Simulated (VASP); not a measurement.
# BePd (Pm-3m) in VASP: further runs, part 2 of 2

VASP 6.6.1. Earlier steps stand in the parts before.

### Step 3. Single point, PBEsol

INCAR reads:

```
SYSTEM = BePd
  ALGO = Normal
  EDIFF = 1E-6
  ENCUT = 520
  GGA = PS
  ISIF = 2
  ISMEAR = 1
  LASPH = .TRUE.
  LCHARG = .FALSE.
  LREAL = .FALSE.
  LWAVE = .FALSE.
  NBANDS = 13
  NELM = 80
  PREC = Accurate
  SIGMA = 0.15
```

KPOINTS reads:

```
k-points
0
G
  9 9 9
  0 0 0
```

POSCAR reads:

```
BePd
1.0
    2.8130000000      0.0000000000      0.0000000000
    0.0000000000      2.8130000000      0.0000000000
    0.0000000000      0.0000000000      2.8130000000
Be Pd
1 1
Direct
    0.0000000000      0.0000000000     -0.0710984714
    0.5000000000      0.5000000000      0.5000000000
```

Potentials or basis: VASP PAW PBE potentials, release 64 (Be, Pd).

Launch:

```sh
$ cat potpaw_PBE.64/Be/POTCAR potpaw_PBE.64/Pd/POTCAR > POTCAR
$ mpirun -np 1 vasp_std > vasp.out
```

OUTCAR:

```text
SYSTEM = BePd
   EDIFF = 1E-6
   ENCUT = 520
   GGA = PS
   ISIF = 2
   ISMEAR = 1
   LASPH = .TRUE.
   LREAL = .FALSE.
   NELM = 80
   PREC = Accurate

 ion  position               nearest neighbor table
   1  0.000  0.000  0.929-   2 2.33   2 2.33   2 2.33   2 2.33   2 2.56   2 2.56   2 2.56   2 2.56

   2  0.500  0.500  0.500-   1 2.33   1 2.33   1 2.33   1 2.33   1 2.56   1 2.56   1 2.56   1 2.56

  LATTYP: Found a simple cubic cell.
 ALAT       =     2.8130000000

  Lattice vectors:

 A1 = (   2.8130000000,   0.0000000000,   0.0000000000)
 A2 = (   0.0000000000,   2.8130000000,   0.0000000000)
 A3 = (   0.0000000000,   0.0000000000,   2.8130000000)

Analysis of symmetry for initial positions (statically):
=====================================================================
 Subroutine PRICEL returns:
 Original cell was already a primitive cell.

 Routine SETGRP: Setting up the symmetry group for a
 simple cubic supercell.

 Subroutine GETGRP returns: Found  8 space group operations
 (whereof  8 operations were pure point group operations)
 out of a pool of 48 trial point group operations.

The static configuration has the point symmetry C_4v.

Analysis of symmetry for dynamics (positions and initial velocities):
=====================================================================
 Subroutine PRICEL returns:
 Original cell was already a primitive cell.

 Routine SETGRP: Setting up the symmetry group for a
 simple cubic supercell.

 Subroutine GETGRP returns: Found  8 space group operations
 (whereof  8 operations were pure point group operations)
 out of a pool of 48 trial point group operations.

The dynamic configuration has the point symmetry C_4v.

 Subroutine INISYM returns: Found  8 space group operations
 (whereof  8 operations are pure point group operations),
 and found     1 'primitive' translations

----------------------------------------------------------------------------------------

                                     Primitive cell

  volume of cell :      22.2592

  direct lattice vectors                    reciprocal lattice vectors
     2.813000000  0.000000000  0.000000000     0.355492357  0.000000000  0.000000000
     0.000000000  2.813000000  0.000000000     0.000000000  0.355492357  0.000000000
     0.000000000  0.000000000  2.813000000     0.000000000  0.000000000  0.355492357

  length of vectors
     2.813000000  2.813000000  2.813000000     0.355492357  0.355492357  0.355492357

  position of ions in fractional coordinates (direct lattice)
     0.000000000  0.000000000  0.928901529
     0.500000000  0.500000000  0.500000000

  ion indices of the primitive-cell ions
   primitive index   ion index
                 1           1
                 2           2

----------------------------------------------------------------------------------------

 KPOINTS: k-points

Automatic generation of k-mesh.
 Grid dimensions read from file:
 generate k-points for:    9    9    9

 Generating k-lattice:

  Cartesian coordinates                     Fractional coordinates (reciprocal lattice)
     0.039499151  0.000000000  0.000000000     0.111111111  0.000000000  0.000000000
     0.000000000  0.039499151  0.000000000     0.000000000  0.111111111  0.000000000
     0.000000000  0.000000000  0.039499151     0.000000000  0.000000000  0.111111111

  Length of vectors
     0.039499151  0.039499151  0.039499151

  Shift w.r.t. Gamma in fractional coordinates (k-lattice)
     0.000000000  0.000000000  0.000000000

 Subroutine IBZKPT returns following result:
 ===========================================

 Found     75 irreducible k-points:

 Following reciprocal coordinates:
            Coordinates               Weight
  0.000000  0.000000  0.000000      1.000000
  0.111111  0.000000  0.000000      4.000000
  0.000000  0.000000  0.111111      2.000000
  0.222222  0.000000  0.000000      4.000000
  0.000000  0.000000  0.222222      2.000000
  0.333333  0.000000  0.000000      4.000000
[... 16 lines left out ...]
  0.333333  0.222222  0.000000      8.000000
  0.000000  0.333333  0.222222      8.000000
 [... further k-points ...]
   k-points           NKPTS =     75   k-points in BZ     NKDIM =     75   number of bands    NBANDS=     13
   number of dos      NEDOS =    301   number of ions     NIONS =      2
   total plane-waves  NPLWV =  13824
   dimension x,y,z NGX =    24 NGY =   24 NGZ =   24
   dimension x,y,z NGXF=    48 NGYF=   48 NGZF=   48
   ions per type =               1   1
   NGX,Y,Z   is equivalent  to a cutoff of  14.18, 14.18, 14.18 a.u.
   NGXF,Y,Z  is equivalent  to a cutoff of  28.37, 28.37, 28.37 a.u.
 SYSTEM =  BePd
   PREC   = accura    normal or accurate (medium, high low for compatibility)
   ISTART =      0    job   : 0-new  1-cont  2-samecut
   ICHARG =      2    charge: 1-file 2-atom 10-const
   ISPIN  =      1    spin polarized calculation?
   LNONCOLLINEAR =      F non collinear calculations
   LSORBIT =      F    spin-orbit coupling
   LASPH  =      T    aspherical Exc in radial PAW
   ENCUT  =  520.0 eV  38.22 Ry    6.18 a.u.   5.23  5.23  5.23*2*pi/ulx,y,z
   NELM   =     80;   NELMIN=  2; NELMDL= -5     # of ELM steps
   EDIFF  = 0.1E-05   stopping-criterion for ELM
   LREAL  =      F    real-space projection
   EDIFFG = 0.1E-04   stopping-criterion for IOM
   NSW    =      0    number of steps for IOM
   IBRION =     -1    ionic relax: 0-MD 1-quasi-New 2-CG
   NFREE  =      0    steps in history (QN), initial steepest desc. (CG)
   ISIF   =      2    stress and relaxation
   ISYM   =      2    0-nonsym 1-usesym 2-fastsym
   POTIM  = 0.5000    time-step for ionic-motion
   TEBEG  =    0.0;   TEEND  =   0.0 temperature during run
   PSTRESS=    0.0 pullay stress
   NELECT =      12.0000    total number of electrons
   NUPDOWN=      -1.0000    fix difference up-down
   EMIN   =  10.00;   EMAX   =-10.00  energy-range for DOS
   EFERMI =   0.00;   METHOD = LEGACY
   ISMEAR =     1;   SIGMA  =   0.15  broadening in eV -4-tet -1-fermi 0-gaus
   EFERMI_NEDOS =   21; number of points for ismear=-14 and -15
   IALGO  =     38    algorithm
   IMIX   =      4    mixing-type and parameters
     AMIX     =   0.40;   BMIX     =  1.00
     AMIX_MAG =   1.60;   BMIX_MAG =  1.00
  volume/ion in A,a.u.               =      11.13        75.11
  Fermi-wavevector in a.u.,A,eV,Ry     =   1.332393  2.517857 24.154012  1.775270
  Thomas-Fermi vector in A             =   2.461331
   LORBIT       =      0    0 simple, 1 ext, 2 COOP (PROOUT), +10 PAW based schemes
   GGA     = PS    functional components
   LHFCALC =     F    Hartree Fock is set to
   AEXX    =    0.0000 exact exchange contribution
   IVDW    =     0    specifies the selected vdW correction
   LEPSILON=     F    determine dielectric tensor
   LRPA    =     F    only Hartree local field effects (RPA)
 non-spin polarized calculation
 Methfessel and Paxton  Order N= 1 SIGMA  =   0.15
  energy-cutoff  :      520.00
  volume of cell :       22.26
 maximum number of plane-waves:       619
 NGX is ok and might be reduce to    24
   NGX = 11   NGY = 11   NGZ = 11

 number of electron      12.0000003 magnetization

 Free energy of the ion-electron system (eV)
  ---------------------------------------------------
  ext. energy  EPLUGINS =         0.00000000
  ---------------------------------------------------
  free energy    TOTEN  =       -11.11732205 eV

  energy without entropy =      -11.11810672  energy(sigma->0) =      -11.11758361

 E-fermi :   9.8907     XC(G=0): -12.4941

 val. band max:        9.8899847446   @ k =   0.4444   0.1111   0.0000
 cond. band min:       9.8933959819   @ k =   0.0000   0.4444   0.2222
 fundamental gap:      0.0034112372
 Fermi energy:         9.8907311006

 k-point     1 :       0.0000    0.0000    0.0000
  band No.  band energies     occupation
      1       0.1073      2.00000
      2       4.1132      2.00000
      3       4.1350      2.00000
      4       7.4000      2.00000
      5       7.4128      2.00000
      6       7.4128      2.00000
      7      15.1931      0.00000
      8      15.1931      0.00000
      9      15.5033      0.00000
     10      23.5896      0.00000
     11      24.1288      0.00000
     12      26.2315      0.00000
     13      33.0496      0.00000
[... 353 lines left out ...]
 k-point    24 :       0.0000    0.3333    0.2222
  band No.  band energies     occupation
      1       2.6523      2.00000
      2       4.4350      2.00000
      3       5.2695      2.00000
      4       6.2139      2.00000
      5       6.3068      2.00000
      6       6.9965      2.00000
      7      11.2388     -0.00000
      8      15.8111      0.00000
      9      18.7970      0.00000
     10      20.8038      0.00000
     11      24.9731      0.00000
     12      27.7044      0.00000
     13      27.8955      0.00000

 [... further k-points ...]
[... 5 lines left out ...]
  --------------------------------------------------------------------------------------
  -------------------------------------------------------------------------------------
  Total        0.0602689      0.0602689     -0.4421313      0.0000000      0.0000000     -0.0000000
  in kB        4.3380495      4.3380495    -31.8238413      0.0000000      0.0000000     -0.0000000
  external PRESSURE =      -7.7159141 kB  Pullay stress =       0.0000000 kB

 VOLUME and BASIS-vectors are now :
 -----------------------------------------------------------------------------
  energy-cutoff  :      520.00
  volume of cell :       22.26
      direct lattice vectors                 reciprocal lattice vectors
     2.813000000  0.000000000  0.000000000     0.355492357  0.000000000  0.000000000
     0.000000000  2.813000000  0.000000000     0.000000000  0.355492357  0.000000000
     0.000000000  0.000000000  2.813000000     0.000000000  0.000000000  0.355492357

 POSITION                                       TOTAL-FORCE (eV/Angst)
 -----------------------------------------------------------------------------------
      0.00000      0.00000      2.61300         0.000000     -0.000000      0.854261
      1.40650      1.40650      1.40650         0.000000      0.000000     -0.854261
 -----------------------------------------------------------------------------------
    total drift:                                0.000000     -0.000000      0.000006

  FREE ENERGIE OF THE ION-ELECTRON SYSTEM (eV)
  ---------------------------------------------------
  free  energy   TOTEN  =       -11.1173220475 eV

  energy  without entropy=      -11.1181067216  energy(sigma->0) =      -11.11758361
```

OSZICAR:

```text
N       E                     dE             d eps       ncg     rms          rms(c)
DAV:   1     0.460903791540E+02    0.46090E+02   -0.60986E+03  1966   0.865E+02
DAV:   2    -0.111412737914E+02   -0.57232E+02   -0.53661E+02  2305   0.186E+02
DAV:   3    -0.121489279315E+02   -0.10077E+01   -0.10062E+01  2480   0.250E+01
DAV:   4    -0.121552395146E+02   -0.63116E-02   -0.63109E-02  2306   0.226E+00
DAV:   5    -0.121553660638E+02   -0.12655E-03   -0.12655E-03  2510   0.315E-01    0.106E+01
DAV:   6    -0.112491613816E+02    0.90620E+00   -0.81123E+00  2240   0.211E+01    0.301E+00
DAV:   7    -0.111350293303E+02    0.11413E+00   -0.57849E-01  2140   0.627E+00    0.173E+00
DAV:   8    -0.111187496628E+02    0.16280E-01   -0.82818E-03  2475   0.607E-01    0.466E-01
DAV:   9    -0.111173415008E+02    0.14082E-02   -0.19940E-03  2420   0.305E-01    0.379E-02
DAV:  10    -0.111173218987E+02    0.19602E-04   -0.11578E-04  2410   0.704E-02    0.137E-02
DAV:  11    -0.111173220475E+02   -0.14883E-06   -0.33217E-06  2420   0.145E-02
   1 F= -.11117322E+02 E0= -.11117584E+02  d E =0.784674E-03
```

stdout:

```text
POSCAR found type information on POSCAR BePd
 POSCAR found :  2 types and       2 ions
 scaLAPACK will be used
 -----------------------------------------------------------------------------
|                                                                             |
|                                                                             |
|     You enforced a specific xc type in the INCAR file but a different       |
|     I HOPE YOU KNOW WHAT YOU ARE DOING!                                     |
|                                                                             |
 -----------------------------------------------------------------------------

 LDA part: xc-table for (Slater+PW92), standard interpolation
 POSCAR, INCAR and KPOINTS ok, starting setup
 FFT: planning ... GRIDC
 FFT: planning ... GRID_SOFT
 FFT: planning ... GRID
 WAVECAR not read
 entering main loop
```

Wall time 21 s (1 thread of Intel Xeon 6975P-C, shared host); peak memory 0.15 GiB.

What came out:

| Property | Result |
| --- | --- |
| Free energy | -11.1173 eV |
| Pressure | -0.8 GPa |
| Largest force | 0.854 eV/Å |
| Band gap on the k mesh | none (metal or under the smearing width) |

Forces on the atoms (eV/Å):
```
Be   0.000  0.000  0.854
Pd   0.000  0.000 -0.854
```

Stress tensor (GPa, compression positive):
```
 0.43  0.00  0.00
 0.00  0.43  0.00
 0.00  0.00 -3.18
```

Levels at points of the mesh, in eV from the Fermi level:
| k point | band 4 | band 5 | band 6 | band 7 | band 8 | band 9 |
| --- | --- | --- | --- | --- | --- | --- |
| (0.00, 0.00, 0.00) | -2.49 | -2.48 | -2.48 | 5.30 | 5.30 | 5.61 |

Caveat: the PAW data sets were made with another functional, which shifts forces and pressure a little.

### Step 4. Single point, PBEsol

INCAR reads:

```
SYSTEM = BePd
PREC = Accurate
ENCUT = 520
EDIFF = 1E-6
ISMEAR = 1
SIGMA = 0.15
LREAL = .FALSE.
LASPH = .TRUE.
NELM = 100
ALGO = Normal
ISIF = 2
LWAVE = .FALSE.
LCHARG = .FALSE.
GGA = PS
NBANDS = 13
```

KPOINTS reads:

```
regular mesh
0
G
  9 9 9
  0 0 0
```

Edit POSCAR of step 3 so:

```diff
@@ -8,3 +8,3 @@
 Direct
-    0.0000000000      0.0000000000     -0.0710984714
+    0.0000000000      0.0000000000      0.0710984714
     0.5000000000      0.5000000000      0.5000000000
```

Launch:

```sh
$ cat potpaw_PBE.64/Be/POTCAR potpaw_PBE.64/Pd/POTCAR > POTCAR
$ mpirun -np 1 vasp_std > vasp.out
```

Run time: 20 s. Hardware: 1 thread of Intel Xeon 6975P-C, shared host; peak memory 0.15 GiB.

The run converged. Its results:

```
Free energy            : -11.1173 eV
Pressure               : -0.8 GPa
Largest force          : 0.854 eV/Å
Band gap on the k mesh : none (metal or under the smearing width)
```

Forces on the atoms (eV/Å):
```
Be   0.000  0.000 -0.854
Pd   0.000  0.000  0.854
```

Stress tensor (GPa, compression positive):
```
 0.43  0.00  0.00
 0.00  0.43  0.00
 0.00  0.00 -3.18
```

Levels at points of the mesh, in eV from the Fermi level:
```csv
k point,band 3,band 4,band 5,band 6,band 7,band 8,band 9,band 10
"(0.00, 0.00, 0.00)",-5.76,-2.49,-2.48,-2.48,5.30,5.30,5.61,13.70
```

Caveat: the PAW data sets were made with another functional, which shifts forces and pressure a little.
